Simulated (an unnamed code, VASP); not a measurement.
## Rb (bcc) in two plane-wave programs

Aim: how closely do two programs agree when they are given the same cell, functional and k mesh? The cell is taken from a series of runs on this material, whose earlier steps may have relaxed, scaled, displaced or heated it; both programs get it as it stands.

Calculated with the unnamed code; plane waves, with VASP 6.6.1 beside it; r2SCAN0.

## 1. The structure

The structure is cubic, space group Im-3m (No. 229). The conventional cell has a = 5.730 Å, b = 5.730 Å, c = 5.730 Å, α = 90.00°, β = 90.00°, γ = 90.00°.

Coordinates:

```xyz
1
Lattice="-2.8652 2.8652 2.8652 2.8652 -2.8652 2.8652 2.8652 2.8652 -2.8652" Properties=species:S:1:pos:R:3 pbc="T T T"
Rb    0.0000    0.0000    0.0000
```

## 2. VASP: single point, r2SCAN0

A single point takes one fixed geometry, so differences don't come from the geometry; what else differs is listed under the comparison.

Lines of VASP's logs that name or quote its potential files are left out.

The run reads the wave functions of an earlier VASP run, which isn't shown here.

Contents of INCAR:

```
SYSTEM = Rb
PREC = Accurate
ENCUT = 400
EDIFF = 1E-06
NELM = 100
ISMEAR = -1
SIGMA = 0.05
LREAL = .FALSE.
ALGO = Normal
LHFCALC = .TRUE.
AEXX = 0.25
METAGGA = R2SCAN
LASPH = .TRUE.
NBANDS = 10
PRECFOCK = Fast
LORBIT = 11
LWAVE = .FALSE.
LCHARG = .FALSE.
KPAR = 8
ISIF = 2
```

Contents of POSCAR:

```
Rb
1.0
   -2.8651625930      2.8651625930      2.8651625930
    2.8651625930     -2.8651625930      2.8651625930
    2.8651625930      2.8651625930     -2.8651625930
Rb
1
Direct
    0.0000000000      0.0000000000      0.0000000000
```

Contents of KPOINTS:

```
Automatic mesh
0
Gamma
6 6 6
0 0 0
```

PAW data sets: Rb_sv (PBE family, release 64).

The run is started by

```
$ mpirun -np 8 vasp_std
```

Numbers of over 12 decimals in the logs are rounded to 6 here.

Log:

```text
[banner, memory and clock lines left out]
running    8 mpi-ranks, on    1 nodes
 distrk:  each k-point on    1 cores,    8 groups
 distr:  one band on    1 cores,    1 groups

 POSCAR found type information on POSCAR Rb
 POSCAR found :  1 types and       1 ions
|                                                                             |
|           W    W    AA    RRRRR   N    N  II  N    N   GGGG   !!!           |
|           W    W   A  A   R    R  NN   N  II  NN   N  G    G  !!!           |
|           W    W  A    A  R    R  N N  N  II  N N  N  G       !!!           |
|           W WW W  AAAAAA  RRRRR   N  N N  II  N  N N  G  GGG   !            |
|           WW  WW  A    A  R   R   N   NN  II  N   NN  G    G                |
|           W    W  A    A  R    R  N    N  II  N    N   GGGG   !!!           |
|                                                                             |
|     For optimal performance we recommend to set                             |
|       NCORE = 2 up to number-of-cores-per-socket                            |
|     NCORE specifies how many cores store one orbital (NPAR=cpu/NCORE).      |
|     This setting can greatly improve the performance of VASP for DFT.       |
|     The default, NCORE=1 might be grossly inefficient on modern             |
|     multi-core architectures or massively parallel machines. Do your        |
|     Unfortunately you need to use the default for GW and RPA                |
|     calculations (for HF NCORE is supported but not extensively tested      |
|     yet).                                                                   |
|                                                                             |

|                                                                             |
|               ----> ADVICE to this user running VASP <----                  |
|                                                                             |
|     You enforced a specific xc type in the INCAR file but a different       |
|     [... a line on the potential file left out ...]
|     I HOPE YOU KNOW WHAT YOU ARE DOING!                                     |
|                                                                             |

 LDA part: xc-table for (None), standard interpolation
 found WAVECAR, reading the header
 POSCAR, INCAR and KPOINTS ok, starting setup
 FFT: planning ... GRIDC
 FFT: planning ... GRID_SOFT
 FFT: planning ... GRID
 reading WAVECAR
 the WAVECAR file was read successfully
 initial charge from wavefunction
 entering main loop
       N       E                     dE             d eps       ncg     rms          rms(c)
DAV:   1    -0.109708361059E+02   -0.10971E+02   -0.36260E-01   344   0.559E+00    0.104E+00
DAV:   2    -0.109756145717E+02   -0.47785E-02   -0.20157E-02   478   0.730E-01    0.623E-01
DAV:   3    -0.109764975049E+02   -0.88293E-03   -0.13825E-03   482   0.210E-01    0.392E-01
DAV:   4    -0.109768498819E+02   -0.35238E-03   -0.26674E-04   390   0.125E-01    0.251E-01
DAV:   5    -0.109770055513E+02   -0.15567E-03   -0.82906E-05   448   0.750E-02    0.161E-01
DAV:   6    -0.109770676645E+02   -0.62113E-04   -0.23652E-05   356   0.477E-02    0.103E-01
DAV:   7    -0.109770917576E+02   -0.24093E-04   -0.89654E-06   382   0.298E-02    0.660E-02
DAV:   8    -0.109771006737E+02   -0.89161E-05   -0.35270E-06   336   0.194E-02    0.421E-02
DAV:   9    -0.109771038117E+02   -0.31380E-05   -0.15175E-06   344   0.123E-02    0.268E-02
DAV:  10    -0.109771047978E+02   -0.98609E-06   -0.64573E-07   332   0.801E-03
   1 F= -.10977105E+02 E0= -.10969488E+02  d E =-.152337E-01
```

Parts of OUTCAR (step 2):

```text
ion  position               nearest neighbor table
   1  0.000  0.000  0.000-

  LATTYP: Found a body centered cubic cell.
 ALAT       =     5.7303251860

 Subroutine GETGRP returns: Found 48 space group operations
 (whereof 48 operations were pure point group operations)

The static configuration has the point symmetry O_h .

 Found     16 irreducible k-points:

   k-points           NKPTS =     16   k-points in BZ     NKDIM =    216   number of bands    NBANDS=     10

   dimension x,y,z NGX =    32 NGY =   32 NGZ =   32
   dimension x,y,z NGXF=    64 NGYF=   64 NGZF=   64

   ENCUT  =  400.0 eV  29.40 Ry    5.42 a.u.   8.09  8.09  8.09*2*pi/ulx,y,z

   NELECT =       9.0000    total number of electrons

 k-points in reciprocal lattice and weights: Automatic mesh
   0.00000000  0.00000000  0.00000000       0.005
   0.16666667  0.00000000  0.00000000       0.056
   0.33333333  0.00000000  0.00000000       0.056
   0.50000000  0.00000000  0.00000000       0.028
   0.16666667  0.16666667  0.00000000       0.111
   0.33333333  0.16666667  0.00000000       0.222
   0.33333333  0.33333333  0.00000000       0.037
   0.16666667  0.16666667  0.16666667       0.037
   0.33333333  0.16666667  0.16666667       0.056
[...]
0.50000000  0.50000000  0.33333333       0.056
   0.50000000  0.50000000  0.50000000       0.005

  exchange ACFDT corr.  =         0.00000000  see jH, gK, PRB 81, 115126

 average (electrostatic) potential at core
       1 -39.8709

 E-fermi :   0.0494

 k-point     1 :       0.0000    0.0000    0.0000
  band No.  band energies     occupation
      1     -32.6568      2.00000
      2     -15.1359      2.00000
      3     -15.1359      2.00000
      4     -15.1359      2.00000
      5      -2.7741      2.00000
      6       4.7157      0.00000
      7       4.7157      0.00000
      8       4.7157      0.00000
      9       5.6883      0.00000
     10       5.6883      0.00000

 k-point     2 :       0.1667    0.0000    0.0000
  band No.  band energies     occupation
      1     -32.6558      2.00000
      2     -15.1595      2.00000
      3     -15.1433      2.00000
      4     -15.1358      2.00000
      5      -2.3675      2.00000
      6       3.9561      0.00000
      7       4.2575      0.00000
      8       5.0164      0.00000
      9       5.4005      0.00000
     10       5.5345      0.00000

 k-point     3 :       0.3333    0.0000    0.0000
  band No.  band energies     occupation
      1     -32.6538      2.00000
      2     -15.2050      2.00000
      3     -15.1579      2.00000
      4     -15.1356      2.00000
      5      -1.1847      2.00000
      6       2.4505      0.00000
      7       3.6707      0.00000
      8       5.5343      0.00000
      9       5.5690      0.00000
     10       5.8696      0.00000

  Total        0.0368449      0.0368449      0.0368449      0.0000000      0.0000000     -0.0000000
  in kB        0.6274509      0.6274509      0.6274509      0.0000000      0.0000000     -0.0000000
  external PRESSURE =       0.6274509 kB  Pullay stress =       0.0000000 kB

  energy-cutoff  :      400.00
  volume of cell :       94.08
      direct lattice vectors                 reciprocal lattice vectors
    -2.865162593  2.865162593  2.865162593     0.000000000  0.174510166  0.174510166
     2.865162593 -2.865162593  2.865162593     0.174510166  0.000000000  0.174510166
     2.865162593  2.865162593 -2.865162593     0.174510166  0.174510166  0.000000000

 POSITION                                       TOTAL-FORCE (eV/Angst)
 -----------------------------------------------------------------------------------
      0.00000      0.00000      0.00000        -0.000000      0.000000     -0.000000
 -----------------------------------------------------------------------------------
    total drift:                                0.000000      0.000000     -0.000000

  FREE ENERGIE OF THE ION-ELECTRON SYSTEM (eV)
  ---------------------------------------------------
  free  energy   TOTEN  =       -10.9771047978 eV

  energy  without entropy=      -10.9618710485  energy(sigma->0) =      -10.96948792

 total charge
# of ion       s       p       d       tot
------------------------------------------
    1        1.960   5.426   0.004   7.390

[... 3 further parts left out ...]
```

This run has no spin polarisation. Its electron count is odd, so without a moment it is a metal by construction. The k-mesh is coarse for a metal.

## 3. The unnamed code: single point, r2SCAN0

The unnamed code runs on its PAW soft_1 files.

The same cell, functional, mesh and smearing now go to the unnamed code.

Contents of input.yaml:

```yaml
crystal:
  lattice:
    - [-2.865162593, 2.865162593, 2.865162593]
    - [2.865162593, -2.865162593, 2.865162593]
    - [2.865162593, 2.865162593, -2.865162593]
  atoms:
    - { symbol: Rb, position: [0.0, 0.0, 0.0] }
basis:
  ecutwfc: 500
  xc_grid: 2
hamiltonian:
  xc: r2scan0
  pseudopotentials: { kind: paw, paw: { folder: soft_1 } }
kpoints:
  mp_grid: { grid: [6, 6, 6] }
scf:
  occupations: { method: fermi_dirac, width: 0.05 }
  max_iter: 150
output:
  forces: true
  stress: true
checkpoint:
  write: "../Rb.r2scan0.run"
  compress: false
  write_wavefunctions: false
  write_every: 100000
```

The run is started by

```
$ dft run input.yaml --threads 8 --pin off --max-ram 13189MiB --backend cpu --events-out ev --progress --plain --runs-dir out
```

Log:

```text
Warning: output.stress: scf.convergence.dr2_threshold = 1e-7 eV (the SCF's general default) is looser than the 1e-10 eV advised for a printed stress (1e-10 eV for each atom of the cell: 1). What an SCF threshold leaves in a stress goes as its square root, and in the free energy as the threshold itself, and one threshold admits the most on a small cell: [figures from the program's tests cut] Set scf.convergence.dr2_threshold to 1e-10 eV or tighter. The threshold is an SCF's pass mark: one that does not reach it within its budget of iterations ends unconverged, or closes short of it on a stop that the run arms, and scf.convergence.dr2_threshold's page says what that costs each kind of run
Warning: output.stress: scf.exx.energy_threshold = 1e-6 eV is looser than the 1e-8 eV advised for a stress under a hybrid functional (1e-8 eV for each atom of the cell: 1). Every SCF of the exchange loop can meet its threshold on dr2 while the loop round them stops early: no threshold on dr2 bounds what that leaves in the stress. Set scf.exx.energy_threshold to 1e-8 eV or tighter. The threshold is the loop's pass mark: a loop that does not reach it within its budget of cycles ends unconverged, and scf.exx.energy_threshold's page has the law
Engine: dft, x86_64-unknown-linux-gnu
Pseudopotentials: kind: paw
Pseudopotential: Rb, paw, valence charge 9, recommended cutoff 500 eV (meta_gga), soft_1/Rb.paw
Functional definition: r2SCAN0
  parameter a = 0.25
  parameter k0 = 0.174
  parameter k1 = 0.065
  parameter a1 = 4.9479
  exchange = (1 - a)*r2scan_x(k0 = k0, k1 = k1, a1 = a1) + a*exact_x
  correlation = r2scan_c
Crystal: 1 atoms, lattice volume = 94.082 Å³
Basis set: ecut = 500 eV, 2347 PW (Γ), exchange–correlation on 80×80×80 points (8 copies of the dense FFT grid, shifted against one another)
Bands: 9, of which v1, the nominal top of the filled ones, is band 5 counted from 1 (4 counted from 0)
Symmetry: 48 space group operations
Space group: Im-3m (ITA 229), of the structure as read, at distance tolerance 4.5e-5 Å
k-points: 16 of 216
Non-local potential: Rb, projectors of the file, l = 0: 3, l = 1: 2, l = 2: 2
PAW form: soft (Blöchl's): semilocal exchange-correlation on the pseudo side does not see the compensation charge
PAW frozen core: Rb, regenerated for the run's functional, and the local potential with it (the file was generated under x = pbe(κ = 0.804, μ = 0.219515), c = pbe(β = 0.066725))
PAW one-centre angular grid: Rb, 302 points (default); XC on 160 Gauss nodes
Initial density: superposition of atomic densities (chi_scale 0.1, normalization cell)
Initial wavefunctions: pseudopotential atomic-orbital guess
Functional: x = r2scan, c = r2scan; τ floored in thin density (d = 2e-4 eV/Å³), warm-up for x = 0.75 r2scan + 0.25 exact, c = r2scan; τ floored in thin density (d = 2e-4 eV/Å³)
iter 1 solved again at ethr=2.67e-4 eV; its pass at ethr=1.00e-1 eV (dr2=2.40e-2 eV) is discarded
SCF iter   1: F=—  HF=-3277.983273 eV  |F-HF|=—  |Δ(HF+E_count)|=         —  Δρ=3.89e-3  dr2=2.62e-2  dr2_τ=1.20e-3  ethr=2.67e-4  ⟨swp⟩=8.6  Hψ=1196  notcnv=0
preconditioner: auto → none  [insulator: Δε(μ)=0.246 eV  Ē_g=3.869 eV  σ=0.050 eV  W_gap=0.55  n_scr=12 (ndim 8)  ℏωp=3.8 eV  f_vac=0.000  D(μ)=2.21/eV (n_scr^D=12)]
SCF iter   2: F=—  HF=-3277.997842 eV  |F-HF|=—  |Δ(HF+E_count)|=   1.46e-2  Δρ=1.75e-3  dr2=3.94e-3  dr2_τ=5.13e-4  ethr=2.67e-4  ⟨swp⟩=4.0  Hψ=423  notcnv=0
iter 3 solved again at ethr=3.91e-6 eV; its pass at ethr=4.38e-5 eV (dr2=3.52e-4 eV) is discarded
SCF iter   3: F=—  HF=-3278.001870 eV  |F-HF|=—  |Δ(HF+E_count)|=   4.03e-3  Δρ=6.10e-4  dr2=3.50e-4  dr2_τ=1.19e-5  ethr=3.91e-6  ⟨swp⟩=2.0  Hψ=570  notcnv=0
SCF iter   4: F=—  HF=-3278.002505 eV  |F-HF|=—  |Δ(HF+E_count)|=   6.36e-4  Δρ=7.26e-5  dr2=4.63e-6  dr2_τ=1.61e-7  ethr=3.89e-6  ⟨swp⟩=3.2  Hψ=344  notcnv=0  defer=1
SCF iter   5: F=—  HF=-3278.002508 eV  |F-HF|=—  |Δ(HF+E_count)|=   2.31e-6  Δρ=2.60e-5  dr2=6.63e-7  dr2_τ=5.79e-8  ethr=5.14e-8  ⟨swp⟩=3.5  Hψ=310  notcnv=0
SCF iter   6: F=—  HF=-3278.002507 eV  |F-HF|=—  |Δ(HF+E_count)|=   7.55e-7  Δρ=5.19e-6  dr2=2.65e-8  dr2_τ=1.02e-9  ethr=7.37e-9  ⟨swp⟩=2.9  Hψ=257  notcnv=0
SCF iter   7: F=-3278.002507 eV  HF=-3278.002507 eV  |F-HF|=1.14e-11  |Δ(HF+E_count)|=   6.46e-9  Δρ=7.14e-7  dr2=2.97e-10  dr2_τ=3.16e-10  ethr=2.95e-10  ⟨swp⟩=3.2  Hψ=290  notcnv=0
SCF 1 converged in 7 iterations: F = -3278.002507 eV  dr2 = 2.97e-10
  greatest PAW one-centre occupation: 0.975 electrons in one spin orbital (limit 2), on the Rb atom at site 0 (counted from 0), in its partial waves of l = 0
Initial density: handed on by an earlier stage of this run
Initial wavefunctions: those handed on with the density
Functional: x = 0.75 r2scan + 0.25 exact, c = r2scan; τ floored in thin density (d = 2e-4 eV/Å³)
Frozen-core exchange: fock
iter 1 solved again at ethr=1.88e-7 eV; its pass at ethr=1.00e-1 eV (dr2=1.69e-5 eV) is discarded
SCF iter   1: F=—  HF=-3277.716872 eV  |F-HF|=—  |Δ(HF+E_count)|=         —  Δρ=2.85e-4  dr2=2.74e-5  dr2_τ=4.99e-5  ethr=1.88e-7  ⟨swp⟩=9.2  Hψ=1081  notcnv=0
preconditioner: auto → none  [insulator: Δε(μ)=0.479 eV  Ē_g=4.843 eV  σ=0.050 eV  W_gap=0.56  n_scr=12 (ndim 8)  ℏωp=3.8 eV  f_vac=0.000  D(μ)=2.19/eV (n_scr^D=12)]
SCF iter   2: F=—  HF=-3277.716842 eV  |F-HF|=—  |Δ(HF+E_count)|=   3.02e-5  Δρ=1.37e-4  dr2=1.32e-5  dr2_τ=2.14e-6  ethr=1.88e-7  ⟨swp⟩=3.2  Hψ=277  notcnv=0
SCF iter   3: F=—  HF=-3277.716845 eV  |F-HF|=—  |Δ(HF+E_count)|=   3.70e-6  Δρ=1.47e-5  dr2=1.01e-5  dr2_τ=5.67e-8  ethr=3.62e-8  ⟨swp⟩=2.6  Hψ=270  notcnv=0
SCF iter   4: F=—  HF=-3277.716997 eV  |F-HF|=—  |Δ(HF+E_count)|=   1.52e-4  Δρ=1.18e-5  dr2=1.93e-7  dr2_τ=1.06e-8  ethr=1.30e-9  ⟨swp⟩=4.9  Hψ=568  notcnv=0
SCF iter   5: F=-3277.716997 eV  HF=-3277.716997 eV  |F-HF|=4.74e-9  |Δ(HF+E_count)|=   1.40e-7  Δρ=4.09e-6  dr2=1.17e-7  dr2_τ=4.51e-10  ethr=9.07e-10  ⟨swp⟩=3.3  Hψ=294  notcnv=0
SCF 2 stopped early in 5 iterations: F = -3277.716997 eV  dr2 = 1.17e-7
hybrid outer 1: dexx = +1.791e-4 eV, tail = 7.79e-7 eV
Frozen-core exchange: fock
SCF iter   1: F=—  HF=-3277.716987 eV  |F-HF|=—  |Δ(HF+E_count)|=         —  Δρ=1.14e-5  dr2=9.73e-7  dr2_τ=3.22e-8  ethr=4.33e-8  ⟨swp⟩=5.5  Hψ=522  notcnv=0
preconditioner: auto → none  [insulator: Δε(μ)=0.483 eV  Ē_g=4.852 eV  σ=0.050 eV  W_gap=0.56  n_scr=12 (ndim 8)  ℏωp=3.8 eV  f_vac=0.000  D(μ)=2.19/eV (n_scr^D=12)]
SCF iter   2: F=—  HF=-3277.716987 eV  |F-HF|=—  |Δ(HF+E_count)|=   5.95e-9  Δρ=4.71e-6  dr2=9.47e-7  dr2_τ=5.31e-10  ethr=3.66e-10  ⟨swp⟩=2.8  Hψ=230  notcnv=0
SCF iter   3: F=-3277.717011 eV  HF=-3277.717011 eV  |F-HF|=7.39e-9  |Δ(HF+E_count)|=   2.40e-5  Δρ=2.90e-6  dr2=9.52e-9  dr2_τ=5.31e-10  ethr=7.17e-11  ⟨swp⟩=4.4  Hψ=399  notcnv=0  defer=4
SCF 3 converged in 3 iterations: F = -3277.717011 eV  dr2 = 9.52e-9
  Residual-converged pass: ⟨swp⟩=2.9  Hψ=249  notcnv=0  max |occ|·‖R‖ = 2.1e-6 eV (tolerance 2.4e-6 eV)  dr2=9.54e-9  dr2_τ=5.41e-10  dr2_onsite=8.94e-10  max |Δocc| = 1.6e-14
hybrid outer 2: dexx = +5.886e-8 eV, tail = 2.25e-8 eV, Δε = 2.34e-4 eV (about 3.33e-5 eV left of the loop's levels)
hybrid SCF converged: 2 outer / 8 inner (+7 warm-up), last move |dexx| = 5.89e-8 eV, tail = 2.25e-8 eV
Stability not checked: this state was not tested for a lower state beside it, because the functional holds exact exchange (a hybrid, or Hartree-Fock), whose exchange loop this test does not read (fock_operator; see scf.lower_state_search)
Free energy (F): -3277.717011 eV
Frozen-core exchange: fock
Harris-Foulkes:  -3277.717011 eV  (|F-HF|=7.39e-9)
Internal energy: -3277.701775 eV  (E = F + TS)
E sigma→0 (E₀):  -3277.709393 eV
Entropy (-TS):   -0.015236 eV (-15.236 meV/atom)
Fermi energy:    1.929906 eV
--- Per-component energies (eV) ---
  E_band       = -140.658328
  E_kinetic    = 179.390594
  E_local      = -716.844991  (includes V_loc(G=0)·N_el)
  E_nonlocal   = 186.562750
  E_hartree    = 199.273569
  E_xc         = -90.154646
  E_vxc        = -106.195778  (∫ρ·V_xc dr)
  E_exx        = -22.975997  (= α·E_x^exact, valence–valence)
  E_paw        = -2642.138926  (= ΣΔE_a)
  E_vpaw       = -41.234788  (= ΣTr[D̂ρ^β])
  E_aug_tail   = -0.000009  (compensation charges beyond the density's cutoff)
  E_vtau       = 5.067458  (kinetic-family band-sum trace: ∫τ·v_τ [+ j·A + Jᵃ·Aᵃ] dr)
  E_ewald      = -370.371423
  E_core_change = -0.442696  (= ΣΔE_core)
  E_smearing   = -0.015236  (= −TS)
  E_closure    = 0.000000  (closes the sum)
  Σ components = -3277.717011   (vs F -3277.717011, Δ=0.00e0)
--- Forces (eV/Å), atoms counted from 1 ---
  atom   1  Rb     0.00000000    -0.00000000    -0.00000000
  max |Σ_I F_I| component: 1.59e-32 eV/Å
--- Stress (GPa, compression-positive) ---
        0.074746       0.000000      -0.000000
       -0.000000       0.074746      -0.000000
        0.000000       0.000000       0.074746
  P = ⅓ Tr σ = 0.0747 GPa (0.747 kbar)
--- Band table (eV; the first three rows and the last of 16) ---
  k-point 0: bands = ["-30.8081", "-13.2721", "-13.2721", "-13.2721", "-0.8980", "6.5963", "6.5963"]
  k-point 1: bands = ["-30.8071", "-13.2956", "-13.2795", "-13.2720", "-0.4863", "5.8368", "6.1378"]
  k-point 2: bands = ["-30.8051", "-13.3410", "-13.2941", "-13.2717", "0.7087", "4.3334", "5.5519"]
  k-point 15: bands = ["-30.8009", "-13.3351", "-13.3351", "-13.3351", "3.7656", "3.7656", "5.7675"]
  guard bands above this table: 2 of the run's 9 bands. The solve was not asked for them (output.publish_guard_bands: true or output.eigenvalues: true publishes all)
```

Elapsed: 9.7 s, on 8 threads of AMD EPYC 7B13 (Zen 3), shared host; peak memory 1.9 GiB.

The run ends at a pressure of 0.07 GPa.

## 4. Comparison

Known differences besides the potentials themselves: exact exchange at q = 0 is treated differently, which shows on coarse meshes; VASP keeps PBE cores, the unnamed code makes them for the functional; the cutoff is 500 eV in the unnamed code and 400 eV in VASP; VASP takes a coarser grid for exact exchange (PRECFOCK = Fast). Total energies have different zeros and are not compared.

Compared:

```
      quantity  unnamed  VASP  difference
pressure (GPa)    0.07  0.06       +0.01
```

## 5. What came out

- difference in pressure (single point, r2SCAN0): 0.012 GPa

In words: The difference in pressure is 0.012 GPa (single point, r2SCAN0), within the 1 GPa picked in this series as the mark of a large difference. How closely two codes agree says nothing of how well the functional describes the real material.

[Lines on the potential files, build, host, timing and source positions are cut from VASP's logs without a mark.]

[Logs are printed without paths, hosts, clocks, repeated set-up lines and the standing remarks that a program may print on its own settings, such as how far it seeks lower states.]

[Hosts, paths, dates, database ids (printed as entryN), source tags and the programs' standing remarks are cut or masked in the printed files.]

[VASP runs that did not converge can be left out without a line of their own.]
